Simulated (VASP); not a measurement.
# LuPd (Pm-3m) in VASP: electric field gradients with PBEsol

Aim: the electric field gradients of LuPd with PBEsol.

Everything below comes from runs of VASP 6.6.1. Logs are shortened: lines on timing, memory, paths and dates and some standing lists are left out, and cuts for length are marked.

## 1. The cell of the first run

It takes space group Pm-3m (No. 221, cubic). Conventional cell: a = 3.410 Å, b = 3.410 Å, c = 3.410 Å, α = 90.00°, β = 90.00°, γ = 90.00°. Lu (site symmetry m-3m) has 8 Pd at 2.95 Å and 6 Lu at 3.41 Å within 3.9 Å. Pd (site symmetry m-3m) has 8 Lu at 2.95 Å and 6 Pd at 3.41 Å within 3.9 Å.

## 2. Electric field gradients, PBEsol

INCAR

```
SYSTEM = LuPd
  PREC = Accurate
  ENCUT = 520
  EDIFF = 1E-8
  ISMEAR = -1
  SIGMA = 0.05
  LREAL = .False.
  LASPH = .True.
  NELM = 60
  ALGO = Normal
  ISIF = 2
  LWAVE = .False.
  LCHARG = .False.
  GGA = PS
  LEFG = .True.
  NBANDS = 24
```

KPOINTS

```
regular mesh
0
Gamma
  9 9 9
  0 0 0
```

POSCAR

```
LuPd
1.0
    3.4096272200      0.0000000000      0.0000000000
    0.0000000000      3.4096272200      0.0000000000
    0.0000000000      0.0000000000      3.4096272200
Lu Pd
1 1
Direct
    0.0000000000      0.0000000000      0.0000000000
    0.5000000000      0.5000000000      0.5000000000
```

Potentials or basis: VASP PAW PBE potentials, release 64 (Lu, Pd).

Launch:

```sh
$ cat potpaw_PBE.64/Lu/POTCAR potpaw_PBE.64/Pd/POTCAR > POTCAR
$ mpirun -np 1 vasp_std > vasp.out
```

OUTCAR:

```text
SYSTEM = LuPd
   PREC = Accurate
   ENCUT = 520
   EDIFF = 1E-8
   ISMEAR = -1
   LREAL = .False.
   LASPH = .True.
   NELM = 60
   ISIF = 2
   GGA = PS

 ion  position               nearest neighbor table
   1  0.000  0.000  0.000-   2 2.95   2 2.95   2 2.95   2 2.95   2 2.95   2 2.95   2 2.95   2 2.95

   2  0.500  0.500  0.500-   1 2.95   1 2.95   1 2.95   1 2.95   1 2.95   1 2.95   1 2.95   1 2.95

  LATTYP: Found a simple cubic cell.
 ALAT       =     3.4096272200

  Lattice vectors:

 A1 = (   3.4096272200,   0.0000000000,   0.0000000000)
 A2 = (   0.0000000000,   3.4096272200,   0.0000000000)
 A3 = (   0.0000000000,   0.0000000000,   3.4096272200)

Analysis of symmetry for initial positions (statically):
=====================================================================
 Subroutine PRICEL returns:
 Original cell was already a primitive cell.

 Routine SETGRP: Setting up the symmetry group for a
 simple cubic supercell.

 Subroutine GETGRP returns: Found 48 space group operations
 (whereof 48 operations were pure point group operations)
 out of a pool of 48 trial point group operations.

The static configuration has the point symmetry O_h .

Analysis of symmetry for dynamics (positions and initial velocities):
=====================================================================
 Subroutine PRICEL returns:
 Original cell was already a primitive cell.

 Routine SETGRP: Setting up the symmetry group for a
 simple cubic supercell.

 Subroutine GETGRP returns: Found 48 space group operations
 (whereof 48 operations were pure point group operations)
 out of a pool of 48 trial point group operations.

The dynamic configuration has the point symmetry O_h .

 Subroutine INISYM returns: Found 48 space group operations
 (whereof 48 operations are pure point group operations),
 and found     1 'primitive' translations

----------------------------------------------------------------------------------------

                                     Primitive cell

  volume of cell :      39.6388

  direct lattice vectors                    reciprocal lattice vectors
     3.409627220  0.000000000  0.000000000     0.293287194  0.000000000  0.000000000
     0.000000000  3.409627220  0.000000000     0.000000000  0.293287194  0.000000000
     0.000000000  0.000000000  3.409627220     0.000000000  0.000000000  0.293287194

  length of vectors
     3.409627220  3.409627220  3.409627220     0.293287194  0.293287194  0.293287194

  position of ions in fractional coordinates (direct lattice)
     0.000000000  0.000000000  0.000000000
     0.500000000  0.500000000  0.500000000

  ion indices of the primitive-cell ions
   primitive index   ion index
                 1           1
                 2           2

----------------------------------------------------------------------------------------

 KPOINTS: regular mesh

Automatic generation of k-mesh.
 Grid dimensions read from file:
 generate k-points for:    9    9    9

 Generating k-lattice:

  Cartesian coordinates                     Fractional coordinates (reciprocal lattice)
     0.032587466  0.000000000  0.000000000     0.111111111  0.000000000  0.000000000
     0.000000000  0.032587466  0.000000000     0.000000000  0.111111111  0.000000000
     0.000000000  0.000000000  0.032587466     0.000000000  0.000000000  0.111111111

  Length of vectors
     0.032587466  0.032587466  0.032587466

  Shift w.r.t. Gamma in fractional coordinates (k-lattice)
     0.000000000  0.000000000  0.000000000

 Subroutine IBZKPT returns following result:
 ===========================================

 Found     35 irreducible k-points:

 Following reciprocal coordinates:
            Coordinates               Weight
  0.000000  0.000000  0.000000      1.000000
  0.111111  0.000000  0.000000      6.000000
  0.222222  0.000000  0.000000      6.000000
  0.333333  0.000000  0.000000      6.000000
  0.444444  0.000000  0.000000      6.000000
  0.111111  0.111111  0.000000     12.000000
[... 16 lines left out ...]
  0.333333  0.333333  0.111111     24.000000
  0.444444  0.333333  0.111111     48.000000
 [... further k-points ...]
   k-points           NKPTS =     35   k-points in BZ     NKDIM =     35   number of bands    NBANDS=     24
   number of dos      NEDOS =    301   number of ions     NIONS =      2
   total plane-waves  NPLWV =  21952
   dimension x,y,z NGX =    28 NGY =   28 NGZ =   28
   dimension x,y,z NGXF=    56 NGYF=   56 NGZF=   56
   ions per type =               1   1
   NGX,Y,Z   is equivalent  to a cutoff of  13.65, 13.65, 13.65 a.u.
   NGXF,Y,Z  is equivalent  to a cutoff of  27.30, 27.30, 27.30 a.u.
 SYSTEM =  LuPd
   PREC   = accura    normal or accurate (medium, high low for compatibility)
   ISTART =      0    job   : 0-new  1-cont  2-samecut
   ICHARG =      2    charge: 1-file 2-atom 10-const
   ISPIN  =      1    spin polarized calculation?
   LNONCOLLINEAR =      F non collinear calculations
   LSORBIT =      F    spin-orbit coupling
   LASPH  =      T    aspherical Exc in radial PAW
   ENCUT  =  520.0 eV  38.22 Ry    6.18 a.u.   6.34  6.34  6.34*2*pi/ulx,y,z
   NELM   =     60;   NELMIN=  2; NELMDL= -5     # of ELM steps
   EDIFF  = 0.1E-07   stopping-criterion for ELM
   LREAL  =      F    real-space projection
   EDIFFG = 0.1E-06   stopping-criterion for IOM
   NSW    =      0    number of steps for IOM
   IBRION =     -1    ionic relax: 0-MD 1-quasi-New 2-CG
   NFREE  =      0    steps in history (QN), initial steepest desc. (CG)
   ISIF   =      2    stress and relaxation
   ISYM   =      2    0-nonsym 1-usesym 2-fastsym
   POTIM  = 0.5000    time-step for ionic-motion
   TEBEG  =    0.0;   TEEND  =   0.0 temperature during run
   PSTRESS=    0.0 pullay stress
   NELECT =      35.0000    total number of electrons
   NUPDOWN=      -1.0000    fix difference up-down
   EMIN   =  10.00;   EMAX   =-10.00  energy-range for DOS
   EFERMI =   0.00;   METHOD = LEGACY
   ISMEAR =    -1;   SIGMA  =   0.05  broadening in eV -4-tet -1-fermi 0-gaus
   EFERMI_NEDOS =   21; number of points for ismear=-14 and -15
   IALGO  =     38    algorithm
   IMIX   =      4    mixing-type and parameters
     AMIX     =   0.40;   BMIX     =  1.00
     AMIX_MAG =   1.60;   BMIX_MAG =  1.00
  volume/ion in A,a.u.               =      19.82       133.75
  Fermi-wavevector in a.u.,A,eV,Ry     =   1.570570  2.967947 33.561354  2.466690
  Thomas-Fermi vector in A             =   2.672284
   LORBIT       =      0    0 simple, 1 ext, 2 COOP (PROOUT), +10 PAW based schemes
   GGA     = PS    functional components
   LHFCALC =     F    Hartree Fock is set to
   AEXX    =    0.0000 exact exchange contribution
   IVDW    =     0    specifies the selected vdW correction
   LEPSILON=     F    determine dielectric tensor
   LRPA    =     F    only Hartree local field effects (RPA)
 non-spin polarized calculation
  energy-cutoff  :      520.00
  volume of cell :       39.64
 maximum number of plane-waves:      1085
 NGX is ok and might be reduce to    28
   NGX = 13   NGY = 13   NGZ = 13

 number of electron      35.0000013 magnetization

 Free energy of the ion-electron system (eV)
  ---------------------------------------------------
  ext. energy  EPLUGINS =         0.00000000
  ---------------------------------------------------
  free energy    TOTEN  =       -12.72989366 eV

  energy without entropy =      -12.72431106  energy(sigma->0) =      -12.72710236

 E-fermi :   5.6747     XC(G=0): -12.2540

 val. band max:        5.5292597142   @ k =   0.4444   0.3333   0.0000
 cond. band min:       5.7358804741   @ k =   0.4444   0.4444   0.2222
 fundamental gap:      0.2066207599
 Fermi energy:         5.6747146351

 k-point     1 :       0.0000    0.0000    0.0000
  band No.  band energies     occupation
      1     -50.5131      2.00000
      2     -21.0612      2.00000
      3     -21.0612      2.00000
      4     -21.0612      2.00000
      5      -1.4365      2.00000
      6       0.7911      2.00000
[... 16 lines left out ...]
     23      12.9699      0.00000
     24      12.9699      0.00000

 k-point     2 :       0.1111    0.0000    0.0000
  band No.  band energies     occupation
      1     -50.5116      2.00000
      2     -21.1009      2.00000
      3     -21.0587      2.00000
      4     -21.0587      2.00000
      5      -1.2075      2.00000
      6       0.7473      2.00000
[... 586 lines left out ...]
 k-point    24 :       0.4444    0.3333    0.1111
  band No.  band energies     occupation
      1     -50.4909      2.00000
      2     -21.3373      2.00000
      3     -21.2622      2.00000
      4     -21.0528      2.00000
      5       0.7223      2.00000
      6       0.7483      2.00000
[... 16 lines left out ...]
     23      12.8439      0.00000
     24      14.7461      0.00000

 [... further k-points ...]

------------------------ aborting loop because EDIFF is reached ----------------------------------------

  FORCE on cell =-STRESS in cart. coord.  units (eV):
  Direction    XX          YY          ZZ          XY          YZ          ZX
  --------------------------------------------------------------------------------------
  -------------------------------------------------------------------------------------
  Total       -0.4057301     -0.4057301     -0.4057301      0.0000000      0.0000000      0.0000000
  in kB      -16.3993682    -16.3993682    -16.3993682      0.0000000      0.0000000      0.0000000
  external PRESSURE =     -16.3993682 kB  Pullay stress =       0.0000000 kB

 VOLUME and BASIS-vectors are now :
 -----------------------------------------------------------------------------
  energy-cutoff  :      520.00
  volume of cell :       39.64
      direct lattice vectors                 reciprocal lattice vectors
     3.409627220  0.000000000  0.000000000     0.293287194  0.000000000  0.000000000
     0.000000000  3.409627220  0.000000000     0.000000000  0.293287194  0.000000000
     0.000000000  0.000000000  3.409627220     0.000000000  0.000000000  0.293287194

 POSITION                                       TOTAL-FORCE (eV/Angst)
 -----------------------------------------------------------------------------------
      0.00000      0.00000      0.00000         0.000000      0.000000      0.000000
      1.70481      1.70481      1.70481         0.000000      0.000000      0.000000
 -----------------------------------------------------------------------------------
    total drift:                               -0.000000      0.000000      0.000000

  FREE ENERGIE OF THE ION-ELECTRON SYSTEM (eV)
  ---------------------------------------------------
  free  energy   TOTEN  =       -12.7298936575 eV

  energy  without entropy=      -12.7243110627  energy(sigma->0) =      -12.72710236

 Electric field gradients (V/A^2)
---------------------------------------------------------------------
 ion       V_xx      V_yy      V_zz      V_xy      V_xz      V_yz
---------------------------------------------------------------------
   1      -0.000     0.000     0.000    -0.000    -0.000     0.000
   2      -0.000    -0.000    -0.000     0.000    -0.000    -0.000
---------------------------------------------------------------------

 Electric field gradients after diagonalization (V/A^2)
 (convention: |V_zz| > |V_xx| > |V_yy|)
----------------------------------------------------------------------
 ion       V_xx      V_yy      V_zz     asymmetry (V_yy - V_xx)/ V_zz
----------------------------------------------------------------------
   1       0.000    -0.000     0.000      -1.171
   2      -0.000    -0.000    -0.000      -0.093
----------------------------------------------------------------------

           NMR quadrupolar parameters

 Cq : quadrupolar parameter    Cq=e*Q*V_zz/h
 eta: asymmetry parameters     (V_yy - V_xx)/ V_zz
 Q  : nuclear electric quadrupole moment in mb (millibarn)
----------------------------------------------------------------------
 ion       Cq(MHz)       eta       Q (mb)
----------------------------------------------------------------------
   1       0.000      -1.171       1.000
   2      -0.000      -0.093       1.000
----------------------------------------------------------------------
```

Run time: 71 s. Hardware: 1 thread of Intel Xeon 8259CL, shared host; peak memory 0.19 GiB.

Results:

```
Free energy                             : -12.7299 eV
Pressure                                : -1.6 GPa
Band gap on the k mesh                  : zero (an odd number of electrons rules out a gap without spin polarisation)
Largest electric field gradient by atom : under 0.05 V/Å² on every atom
```

Levels at points of the mesh, in eV from the Fermi level:
```
           k point  band 15  band 16  band 17  band 18  band 19  band 20
(0.00, 0.00, 0.00)    -2.83    -2.83    -2.83     1.74     1.74     5.92
```

Caveat: the PAW data sets were made with another functional, which shifts forces and pressure a little; spin-orbit coupling is left out, which moves the levels of the heavy elements.

The gap in the log of VASP goes by the Fermi energy; the results here count the filled bands.